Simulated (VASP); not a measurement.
Question: What does r2SCAN meta-GGA, VASP's PBE PAW potentials (set 64) run with VASP 6.6.1 give for InSb (zinc blende)?

Answer: 
```json
{
 "space_group": "F-43m (216)",
 "cell": "a = 6.5557 Å, b = 6.5557 Å, c = 6.5557 Å, α = 90.00°, β = 90.00°, γ = 90.00°",
 "volume_per_atom": "35.22 Å³/atom",
 "band gap (over mesh and band path)": "0.02 eV",
 "smallest direct gap (over mesh and band path)": "0.02 eV",
 "band_edge_character": "direct, Γ to Γ",
 "density": "5.58 g/cm³"
}
```
Measured: a 6.468 Å at 0 K (computed value off by +1.4 %), as given by Daniel Mejia-Rodriguez et al., Physical Review B (2018), arXiv:1807.09216 [static lattice: zero-point anharmonic expansion removed]. Unless said otherwise, spin-orbit coupling is left out, though it shifts the bands of the heavy elements here.

The compound is InSb in the zinc blende structure. It was relaxed first. Symmetry was kept, so distortions that lower it aren't found.
